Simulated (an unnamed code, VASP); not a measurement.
# Cr2SbP in two plane-wave programs, part 2 of 2

Aim: how closely do two programs agree when they are given the same cell, functional and k mesh? The cell is invented: As first built, before any earlier steps moved the atoms: it takes the Cr2SbAs structure with some of its atoms replaced by other elements, volume scaled by an estimate. It may not be a known or stable phase. The cell comes out of the VASP series on this material, whose earlier steps may have relaxed, scaled or displaced it; both programs get it as it stands.

VASP 6.6.1 and the unnamed code.

So far: The starting structure; the unnamed code: relaxation of cell and atoms, r2SCAN with D3(BJ), DFT+U.

### Step 3. VASP: relaxation of cell and atoms, r2SCAN with D3(BJ), DFT+U

Level of this step: r2SCAN with D3(BJ), DFT+U (Cr d 6.2 eV), spin-polarised from a ferromagnetic start; plane waves and PAW (Sb, Cr_pv, P); invented cell (VASP).

The same cell, functional, mesh and smearing now go to VASP, with its own data sets and cutoff.

Lines of VASP's logs that name or quote its potential files are left out.

The input, INCAR:

```
SYSTEM = Cr2SbP
PREC = Accurate
ENCUT = 400
EDIFF = 1E-06
NELM = 100
ISMEAR = -1
SIGMA = 0.05
LREAL = .FALSE.
ALGO = Normal
METAGGA = R2SCAN
IVDW = 12
VDW_S6 = 1
VDW_S8 = 0.78981345
VDW_A1 = 0.49484001
VDW_A2 = 5.73083694
LASPH = .TRUE.
NBANDS = 29
ISPIN = 2
MAGMOM = 0 3 3 0
LDAU = .TRUE.
LDAUTYPE = 2
LDAUL = -1 2 -1
LDAUU = 0 6.2 0
LDAUJ = 0 0 0
LDAUPRINT = 1
LMAXMIX = 4
LORBIT = 11
LWAVE = .FALSE.
LCHARG = .FALSE.
KPAR = 2
IBRION = 2
NSW = 60
ISIF = 3
EDIFFG = -0.01
```

The input, POSCAR:

```
Cr2SbP
1.0
    3.5905188203     -0.0000000360      0.0000000000
   -1.7952589682      3.1094800316      0.0000000000
    0.0000000000      0.0000000000      7.0353571317
Sb Cr P
1 2 1
Direct
    0.0000000000      0.0000000000      0.0000000000
    0.6666666700      0.3333333300      0.7115475594
    0.6666666700      0.3333333300      0.2884524406
    0.3333333300      0.6666666700      0.5000000000
```

The input, KPOINTS:

```
Automatic mesh
0
Gamma
7 7 3
0 0 0
```

PAW data sets: Sb, Cr_pv and P (PBE family, release 64).

Command:

```bash
mpirun -np 2 vasp_std
```

Numbers of over 12 decimals in the logs are rounded to 6 here.

What it wrote:

```text
[banner, memory and clock lines left out]
running    2 mpi-ranks, on    1 nodes
 distrk:  each k-point on    1 cores,    2 groups
 distr:  one band on    1 cores,    1 groups

 POSCAR found type information on POSCAR SbCrP
 POSCAR found :  3 types and       4 ions
|                                                                             |
|               ----> ADVICE to this user running VASP <----                  |
|                                                                             |
|     You enforced a specific xc type in the INCAR file but a different       |
|     [... a line on the potential file left out ...]
|     I HOPE YOU KNOW WHAT YOU ARE DOING!                                     |
|                                                                             |

 LDA part: xc-table for (None), standard interpolation
 POSCAR, INCAR and KPOINTS ok, starting setup
 FFT: planning ... GRIDC
 FFT: planning ... GRID_SOFT
 FFT: planning ... GRID
 WAVECAR not read
 entering main loop
       N       E                     dE             d eps       ncg     rms          rms(c)
DAV:   1     0.249469416510E+03    0.24947E+03   -0.15799E+04  2024   0.956E+02
DAV:   2    -0.475516723653E+02   -0.29702E+03   -0.28476E+03  1941   0.317E+02
DAV:   3    -0.616392701119E+02   -0.14088E+02   -0.13841E+02  2221   0.766E+01
DAV:   4    -0.618988036712E+02   -0.25953E+00   -0.25706E+00  2167   0.102E+01
DAV:   5    -0.619101064593E+02   -0.11303E-01   -0.11250E-01  2865   0.200E+00    0.151E+01
DAV:   6    -0.604251951975E+02    0.14849E+01   -0.41397E+01  2133   0.525E+01    0.238E+01
DAV:   7    -0.598041471482E+02    0.62105E+00   -0.63726E+00  2207   0.200E+01    0.999E+00
DAV:   8    -0.593412308371E+02    0.46292E+00   -0.19115E+00  2413   0.117E+01    0.460E+00
DAV:   9    -0.593529572674E+02   -0.11726E-01   -0.11279E+00  2375   0.762E+00    0.170E+00
DAV:  10    -0.593844908197E+02   -0.31534E-01   -0.13173E-01  2136   0.261E+00    0.108E+00
DAV:  11    -0.593853469622E+02   -0.85614E-03   -0.21668E-02  2474   0.109E+00    0.612E-01
DAV:  12    -0.593879487687E+02   -0.26018E-02   -0.10049E-02  2457   0.695E-01    0.259E-01
DAV:  13    -0.593895366707E+02   -0.15879E-02   -0.50618E-03  2394   0.437E-01    0.111E-01
DAV:  14    -0.593899650468E+02   -0.42838E-03   -0.70355E-04  2370   0.158E-01    0.799E-02
DAV:  15    -0.593900457443E+02   -0.80697E-04   -0.12736E-04  2457   0.104E-01    0.458E-02
DAV:  16    -0.593900614965E+02   -0.15752E-04   -0.95126E-05  2348   0.685E-02    0.335E-02
DAV:  17    -0.593900681084E+02   -0.66119E-05   -0.42957E-05  2235   0.380E-02    0.746E-03
DAV:  18    -0.593900646955E+02    0.34129E-05   -0.26250E-06  1615   0.849E-03    0.485E-03
DAV:  19    -0.593900655551E+02   -0.85964E-06   -0.24472E-07  1184   0.333E-03
   1 F= -.60384246E+02 E0= -.60379744E+02  d E =-.603842E+02  mag=     7.3037
[...]
2 F= -.60387216E+02 E0= -.60382604E+02  d E =-.296914E-02  mag=     7.3048
[...]
3 F= -.60388810E+02 E0= -.60383883E+02  d E =-.456324E-02  mag=     7.3056
[...]
4 F= -.60389221E+02 E0= -.60384038E+02  d E =-.411725E-03  mag=     7.3058
[...]
5 F= -.60389243E+02 E0= -.60383931E+02  d E =-.433423E-03  mag=     7.3059
 curvature:  -1.41 expect dE=-0.806E-03 dE for cont linesearch -0.145E-05
 trial: gam= 0.81126 g(F)=  0.147E-06 g(S)=  0.570E-03 ort = 0.278E-04 (trialstep = 0.103E+01)
 search vector abs. value=  0.111E-02
 bond charge predicted
       N       E                     dE             d eps       ncg     rms          rms(c)
DAV:   1    -0.594052077102E+02   -0.29208E-02   -0.17021E-01  2049   0.365E+00    0.794E-01
DAV:   2    -0.593978821070E+02    0.73256E-02   -0.25249E-02  2347   0.167E+00    0.555E-01
DAV:   3    -0.594004840774E+02   -0.26020E-02   -0.28594E-03  2323   0.377E-01    0.216E-01
DAV:   4    -0.593998431019E+02    0.64098E-03   -0.13692E-03  2315   0.347E-01    0.112E-01
DAV:   5    -0.593997094356E+02    0.13367E-03   -0.29571E-04  2207   0.103E-01    0.925E-02
DAV:   6    -0.593997409363E+02   -0.31501E-04   -0.12972E-04  2269   0.970E-02    0.723E-02
DAV:   7    -0.593997704096E+02   -0.29473E-04   -0.29818E-05  2288   0.516E-02    0.279E-02
DAV:   8    -0.593997382734E+02    0.32136E-04   -0.22558E-05  2402   0.355E-02    0.551E-03
DAV:   9    -0.593997306661E+02    0.76073E-05   -0.21585E-06  1657   0.974E-03    0.311E-03
DAV:  10    -0.593997316909E+02   -0.10248E-05   -0.21465E-07  1177   0.412E-03    0.197E-03
DAV:  11    -0.593997326326E+02   -0.94168E-06   -0.12759E-07  1148   0.237E-03
   6 F= -.60389657E+02 E0= -.60384325E+02  d E =-.413862E-03  mag=     7.3060
 trial-energy change:   -0.000414  1 .order   -0.000359   -0.000608   -0.000110
 step:   1.1567(harm=  1.2535)  dis= 0.00077  next Energy=   -60.389664 (dE=-0.421E-03)
 reached required accuracy - stopping structural energy minimisation
```

OUTCAR, selected parts (step 3):

```text
ion  position               nearest neighbor table
   1  0.000  0.000  0.000-   2 2.90   3 2.90   2 2.90   3 2.90   2 2.90   3 2.90
   2  0.667  0.333  0.712-   4 2.55   4 2.55   4 2.55   1 2.90   1 2.90   1 2.90   3 2.98
   3  0.667  0.333  0.288-   4 2.55   4 2.55   4 2.55   1 2.90   1 2.90   1 2.90   2 2.98
   4  0.333  0.667  0.500-   2 2.55   3 2.55   2 2.55   3 2.55   2 2.55   3 2.55

  LATTYP: Found a hexagonal cell.
 ALAT       =     3.5905188203
 C/A-ratio  =     1.9594263347

 Subroutine GETGRP returns: Found 12 space group operations
 (whereof 12 operations were pure point group operations)

The static configuration has the point symmetry D_3h.

 Found     16 irreducible k-points:

   k-points           NKPTS =     16   k-points in BZ     NKDIM =     16   number of bands    NBANDS=     29

   dimension x,y,z NGX =    24 NGY =   24 NGZ =   48
   dimension x,y,z NGXF=    48 NGYF=   48 NGZF=   96

   ENCUT  =  400.0 eV  29.40 Ry    5.42 a.u.   5.86  5.86 11.47*2*pi/ulx,y,z

   NELECT =      34.0000    total number of electrons

 k-points in reciprocal lattice and weights: Automatic mesh
   0.00000000  0.00000000  0.00000000       0.007
   0.14285714  0.00000000  0.00000000       0.041
   0.28571429  0.00000000  0.00000000       0.041
   0.42857143  0.00000000  0.00000000       0.041
   0.14285714  0.14285714  0.00000000       0.041
   0.28571429  0.14285714  0.00000000       0.082
   0.42857143  0.14285714  0.00000000       0.041
   0.28571429  0.28571429  0.00000000       0.041
   0.00000000  0.00000000  0.33333333       0.014
[...]
0.42857143  0.14285714  0.33333333       0.082
   0.28571429  0.28571429  0.33333333       0.082

 Edisp (eV)   -0.98696

atom =   2  type =  2  l = 2

 onsite density matrix

spin component  1

  0.8504 -0.0000 -0.0000  0.0930  0.0000
 -0.0000  0.7375 -0.0000  0.0000  0.0930
 -0.0000 -0.0000  0.9132 -0.0000 -0.0000
  0.0930  0.0000 -0.0000  0.7375  0.0000
  0.0000  0.0930 -0.0000  0.0000  0.8504

spin component  2

  0.0257  0.0000 -0.0000 -0.0220  0.0000
  0.0000  0.0456  0.0000  0.0000 -0.0220
 -0.0000  0.0000  0.0151  0.0000 -0.0000
 -0.0220  0.0000  0.0000  0.0456 -0.0000
  0.0000 -0.0220 -0.0000 -0.0000  0.0257

 occupancies and eigenvectors

  o =  0.0115  v =  0.0000  0.0000  0.0000  0.0000  0.0000 -0.2842  0.5102  0.0000 -0.1834  0.7907      0.0000  0.0000  0.0000  0.0000  0.0000  0.0000  0.0000  0.0000  0.0000  0.0000
  o =  0.0115  v =  0.0000  0.0000  0.0000  0.0000  0.0000 -0.7907 -0.1834 -0.0000 -0.5102 -0.2842      0.0000  0.0000  0.0000  0.0000  0.0000  0.0000  0.0000  0.0000  0.0000  0.0000
  o =  0.0151  v =  0.0000  0.0000  0.0000  0.0000  0.0000  0.0000  0.0000 -1.0000  0.0000  0.0000      0.0000  0.0000  0.0000  0.0000  0.0000  0.0000  0.0000  0.0000  0.0000  0.0000
  o =  0.0598  v =  0.0000  0.0000  0.0000  0.0000  0.0000  0.1834  0.7907  0.0000 -0.2842 -0.5102      0.0000  0.0000  0.0000  0.0000  0.0000  0.0000  0.0000  0.0000  0.0000  0.0000
  o =  0.0598  v =  0.0000  0.0000  0.0000  0.0000  0.0000 -0.5102  0.2842  0.0000  0.7907 -0.1834      0.0000  0.0000  0.0000  0.0000  0.0000  0.0000  0.0000  0.0000  0.0000  0.0000
  o =  0.6852  v = -0.1659 -0.8201  0.0000  0.2948  0.4615  0.0000  0.0000  0.0000  0.0000  0.0000      0.0000  0.0000  0.0000  0.0000  0.0000  0.0000  0.0000  0.0000  0.0000  0.0000
  o =  0.6852  v = -0.4615  0.2948 -0.0000  0.8201 -0.1659  0.0000  0.0000  0.0000  0.0000  0.0000      0.0000  0.0000  0.0000  0.0000  0.0000  0.0000  0.0000  0.0000  0.0000  0.0000
  o =  0.9027  v =  0.2948 -0.4615 -0.0000  0.1659 -0.8201  0.0000  0.0000  0.0000  0.0000  0.0000      0.0000  0.0000  0.0000  0.0000  0.0000  0.0000  0.0000  0.0000  0.0000  0.0000
  o =  0.9027  v =  0.8201  0.1659  0.0000  0.4615  0.2948  0.0000  0.0000  0.0000  0.0000  0.0000      0.0000  0.0000  0.0000  0.0000  0.0000  0.0000  0.0000  0.0000  0.0000  0.0000
  o =  0.9132  v =  0.0000  0.0000 -1.0000  0.0000  0.0000  0.0000  0.0000  0.0000  0.0000  0.0000      0.0000  0.0000  0.0000  0.0000  0.0000  0.0000  0.0000  0.0000  0.0000  0.0000

atom =   3  type =  2  l = 2

 onsite density matrix

spin component  1

  0.8504  0.0000 -0.0000 -0.0930  0.0000
  0.0000  0.7375  0.0000  0.0000 -0.0930
 -0.0000  0.0000  0.9132  0.0000 -0.0000
 -0.0930  0.0000  0.0000  0.7375 -0.0000
  0.0000 -0.0930 -0.0000 -0.0000  0.8504

spin component  2

  0.0257 -0.0000 -0.0000  0.0220  0.0000
 -0.0000  0.0456 -0.0000  0.0000  0.0220
 -0.0000 -0.0000  0.0151 -0.0000 -0.0000
  0.0220  0.0000 -0.0000  0.0456  0.0000
  0.0000  0.0220 -0.0000  0.0000  0.0257

 occupancies and eigenvectors

  o =  0.0115  v =  0.0000  0.0000  0.0000  0.0000  0.0000 -0.2842 -0.5102  0.0000  0.1834  0.7907      0.0000  0.0000  0.0000  0.0000  0.0000  0.0000  0.0000  0.0000  0.0000  0.0000
  o =  0.0115  v =  0.0000  0.0000  0.0000  0.0000  0.0000 -0.7907  0.1834 -0.0000  0.5102 -0.2842      0.0000  0.0000  0.0000  0.0000  0.0000  0.0000  0.0000  0.0000  0.0000  0.0000
  o =  0.0151  v =  0.0000  0.0000  0.0000  0.0000  0.0000  0.0000 -0.0000 -1.0000 -0.0000  0.0000      0.0000  0.0000  0.0000  0.0000  0.0000  0.0000  0.0000  0.0000  0.0000  0.0000
  o =  0.0598  v =  0.0000  0.0000  0.0000  0.0000  0.0000  0.1834 -0.7907  0.0000  0.2842 -0.5102      0.0000  0.0000  0.0000  0.0000  0.0000  0.0000  0.0000  0.0000  0.0000  0.0000
  o =  0.0598  v =  0.0000  0.0000  0.0000  0.0000  0.0000 -0.5102 -0.2842  0.0000 -0.7907 -0.1834      0.0000  0.0000  0.0000  0.0000  0.0000  0.0000  0.0000  0.0000  0.0000  0.0000
  o =  0.6852  v = -0.1659  0.8201  0.0000 -0.2948  0.4615  0.0000  0.0000  0.0000  0.0000  0.0000      0.0000  0.0000  0.0000  0.0000  0.0000  0.0000  0.0000  0.0000  0.0000  0.0000
  o =  0.6852  v = -0.4615 -0.2948 -0.0000 -0.8201 -0.1659  0.0000  0.0000  0.0000  0.0000  0.0000      0.0000  0.0000  0.0000  0.0000  0.0000  0.0000  0.0000  0.0000  0.0000  0.0000
  o =  0.9027  v =  0.2948  0.4615 -0.0000 -0.1659 -0.8201  0.0000  0.0000  0.0000  0.0000  0.0000      0.0000  0.0000  0.0000  0.0000  0.0000  0.0000  0.0000  0.0000  0.0000  0.0000
  o =  0.9027  v =  0.8201 -0.1659  0.0000 -0.4615  0.2948  0.0000  0.0000  0.0000  0.0000  0.0000      0.0000  0.0000  0.0000  0.0000  0.0000  0.0000  0.0000  0.0000  0.0000  0.0000
  o =  0.9132  v =  0.0000 -0.0000 -1.0000 -0.0000  0.0000  0.0000  0.0000  0.0000  0.0000  0.0000      0.0000  0.0000  0.0000  0.0000  0.0000  0.0000  0.0000  0.0000  0.0000  0.0000

 average (electrostatic) potential at core
       1 -90.4749       2 -72.6582       3 -72.6582       4 -83.6077

 E-fermi :   7.2210

 spin component 1
 k-point     1 :       0.0000    0.0000    0.0000
  band No.  band energies     occupation
    ...
     15       3.9472      1.00000
     16       4.2505      1.00000
     17       4.2505      1.00000
     18       5.4701      1.00000
     19       5.4701      1.00000
     20       7.3034      0.16140
     21       9.6131      0.00000
     22       9.6131      0.00000
     23      10.1380      0.00000
     24      10.1585      0.00000
    ...

 k-point     2 :       0.1429    0.0000    0.0000
  band No.  band energies     occupation
    ...
     15       3.9654      1.00000
     16       4.1574      1.00000
     17       4.1637      1.00000
     18       5.1380      1.00000
     19       5.4715      1.00000
     20       7.9032      0.00000
     21       8.0148      0.00000
     22       9.1156      0.00000
     23       9.6632      0.00000
     24      10.1531      0.00000
    ...

 k-point     3 :       0.2857    0.0000    0.0000
  band No.  band energies     occupation
    ...
     16       4.0044      1.00000
     17       4.1369      1.00000
     18       4.7639      1.00000
     19       5.4937      1.00000
     20       5.7630      1.00000
     21       7.9420      0.00000
     22       8.0648      0.00000
     23       8.8016      0.00000
     24      10.1514      0.00000
     25      10.1535      0.00000
    ...

 k-point     4 :       0.4286    0.0000    0.0000
  band No.  band energies     occupation
    ...
     17       4.4040      1.00000
     18       4.6805      1.00000
     19       4.9373      1.00000
     20       5.5399      1.00000
     21       7.0430      0.97233
     22       7.2560      0.33187
     23       8.1524      0.00000
     24      10.1532      0.00000
     25      10.1595      0.00000
     26      10.4695      0.00000
    ...

 k-point     5 :       0.1429    0.1429    0.0000
  band No.  band energies     occupation
    ...
     16       3.9960      1.00000
     17       4.1688      1.00000
     18       4.8398      1.00000
     19       5.4915      1.00000
     20       6.5464      1.00000
     21       7.4253      0.01653
     22       8.6519      0.00000
     23       9.4212      0.00000
     24       9.4707      0.00000
     25      10.1529      0.00000
    ...

 k-point     6 :       0.2857    0.1429    0.0000
  band No.  band energies     occupation
    ...
     17       4.3385      1.00000
     18       4.6580      1.00000
     19       5.1109      1.00000
     20       5.6627      1.00000
     21       6.3477      1.00000
     22       7.8420      0.00000
     23       8.8633      0.00000
     24       9.0823      0.00000
     25      10.1422      0.00000
     26      10.1563      0.00000
    ...

 Edisp (eV)   -0.98992

  Total      -0.01915    -0.01915     0.01166    -0.00000     0.00000     0.00000
  in kB      -0.38897    -0.38897     0.23686    -0.00000     0.00000     0.00000
  external pressure =       -0.18 kB  Pullay stress =        0.00 kB

  energy-cutoff  :      400.00
  volume of cell :       78.88
      direct lattice vectors                 reciprocal lattice vectors
     3.577321535 -0.000000038 -0.000000000     0.279538754  0.161391760 -0.000000000
    -1.788660329  3.098050853  0.000000000     0.000000003  0.322783600 -0.000000000
     0.000000000 -0.000000000  7.117328369     0.000000000 -0.000000000  0.140502159

 POSITION                                       TOTAL-FORCE (eV/Angst)
 -----------------------------------------------------------------------------------
      0.00000     -0.00000      7.11733         0.000000     -0.000000      0.000000
      1.78866      1.03268      5.03796        -0.000000     -0.000000     -0.000378
      1.78866      1.03268      2.07937         0.000000     -0.000000      0.000378
      0.00000      2.06537      3.55866         0.000000      0.000000      0.000000
 -----------------------------------------------------------------------------------
    total drift:                               -0.000033      0.000022      0.000000

  FREE ENERGIE OF THE ION-ELECTRON SYSTEM (eV)
  ---------------------------------------------------
  free  energy   TOTEN  =       -60.3896569520 eV

  energy  without entropy=      -60.3789937591  energy(sigma->0) =      -60.38432536

 reached required accuracy - stopping structural energy minimisation

 total charge
# of ion       s       p       d       tot
------------------------------------------
    1        1.158   1.263   0.028   2.450
    2        0.285   6.174   4.224  10.682
    3        0.285   6.174   4.224  10.682
    4        1.023   1.535   0.000   2.558
--------------------------------------------------
tot          2.750  15.146   8.476  26.373

 magnetization (x)
# of ion       s       p       d       tot
------------------------------------------
    1       -0.008  -0.172   0.005  -0.176
    2        0.044   0.021   3.916   3.981
    3        0.044   0.021   3.916   3.981
    4       -0.049  -0.429   0.000  -0.478
--------------------------------------------------
tot          0.031  -0.559   7.837   7.309

[... 6 further parts left out ...]
```

CONTCAR:

```
Cr2SbP
   1.00000000000000
     3.5773215348428615   -0.0000000376073270   -0.0000000000000000
    -1.7886603286024383    3.0980508534152298    0.0000000000000000
     0.0000000000000000   -0.0000000000000000    7.1173283687247375
  Sb              Cr              P
     1     2     1
Direct
     0.0000000000000000    0.0000000000000000    1.0000000000000000
     0.6666666699999979    0.3333333300000021    0.7078437096408593
     0.6666666699999979    0.3333333300000021    0.2921562903591409
     0.3333333300000021    0.6666666699999979    0.5000000000000000
```

A U on the itinerant d states of such a compound is hard to justify; it moves the bands at the Fermi level and favours large moments. The run keeps the 12 symmetry operations of its start, so it cannot find a distortion of lower symmetry.

### Step 4. Side by side

Known differences besides the PAW data sets themselves: U acts on the PAW sphere in VASP and on atomic orbitals in the unnamed code, so only states and trends compare; VASP keeps PBE cores, the unnamed code makes them for the functional; both relaxations stop at a tolerance, which leaves soft axes loose, and VASP keeps its plane-wave basis; the data sets hold 48 valence electrons in the unnamed code (default PAW (the set named soft_2) files) and 34 in VASP; the cutoff is 500 eV in the unnamed code and 400 eV in VASP; the unnamed code adds a Pulay correction to the stress that steers its cell, VASP none; site moments are counted in spheres of each program's own size. Total energies have different zeros and are not compared.

Both answers:

| quantity | unnamed code | VASP | difference |
| --- | --- | --- | --- |
| volume (Å³) | 82.21 | 78.88 | +4.23 % |
| edge a after relaxation, in the typed setting (Å) | 3.566 | 3.577 | -0.31 % |
| edge c after relaxation, in the typed setting (Å) | 7.464 | 7.117 | +4.88 % |
| total moment (μB) | 7.33 | 7.31 | +0.02 |
| moment on Cr2 (μB) | 3.86 | 3.98 | -0.12 |
| moment on Cr3 (μB) | 3.86 | 3.98 | -0.12 |
| moment on P4 (μB) | -0.70 | -0.48 | -0.22 |
| moment on Sb1 (μB) | -0.33 | -0.18 | -0.15 |

The walks stopped with -0.03 GPa left in the unnamed code and -0.02 GPa in VASP; each walk ends within a tolerance, so the volume difference is uncertain by about these residues over the bulk modulus, most in soft cells.

### Step 5. Summary of results

* difference in moment on P4 (relaxation of cell and atoms, r2SCAN with D3(BJ), DFT+U): -0.22 μB
* difference in edge c after relaxation, in the typed setting (relaxation of cell and atoms, r2SCAN with D3(BJ), DFT+U): +4.9 %

The difference in moment on P4 is -0.22 μB (relaxation of cell and atoms, r2SCAN with D3(BJ), DFT+U). Among the rows given in per cent, the largest difference of the relaxation of cell and atoms, r2SCAN with D3(BJ), DFT+U pair is in edge c after relaxation, in the typed setting, +4.9 %. How closely two codes agree says nothing of how well the functional describes the real material.

[Lines on the potential files, build, host, timing and source positions are cut from VASP's logs without a mark.]

[Logs are printed without paths, hosts, clocks, repeated set-up lines and the standing remarks that a program may print on its own settings, such as how far it seeks lower states.]

[Hosts, paths, dates, database ids (printed as entryN), source tags and the programs' standing remarks are cut or masked in the printed files.]
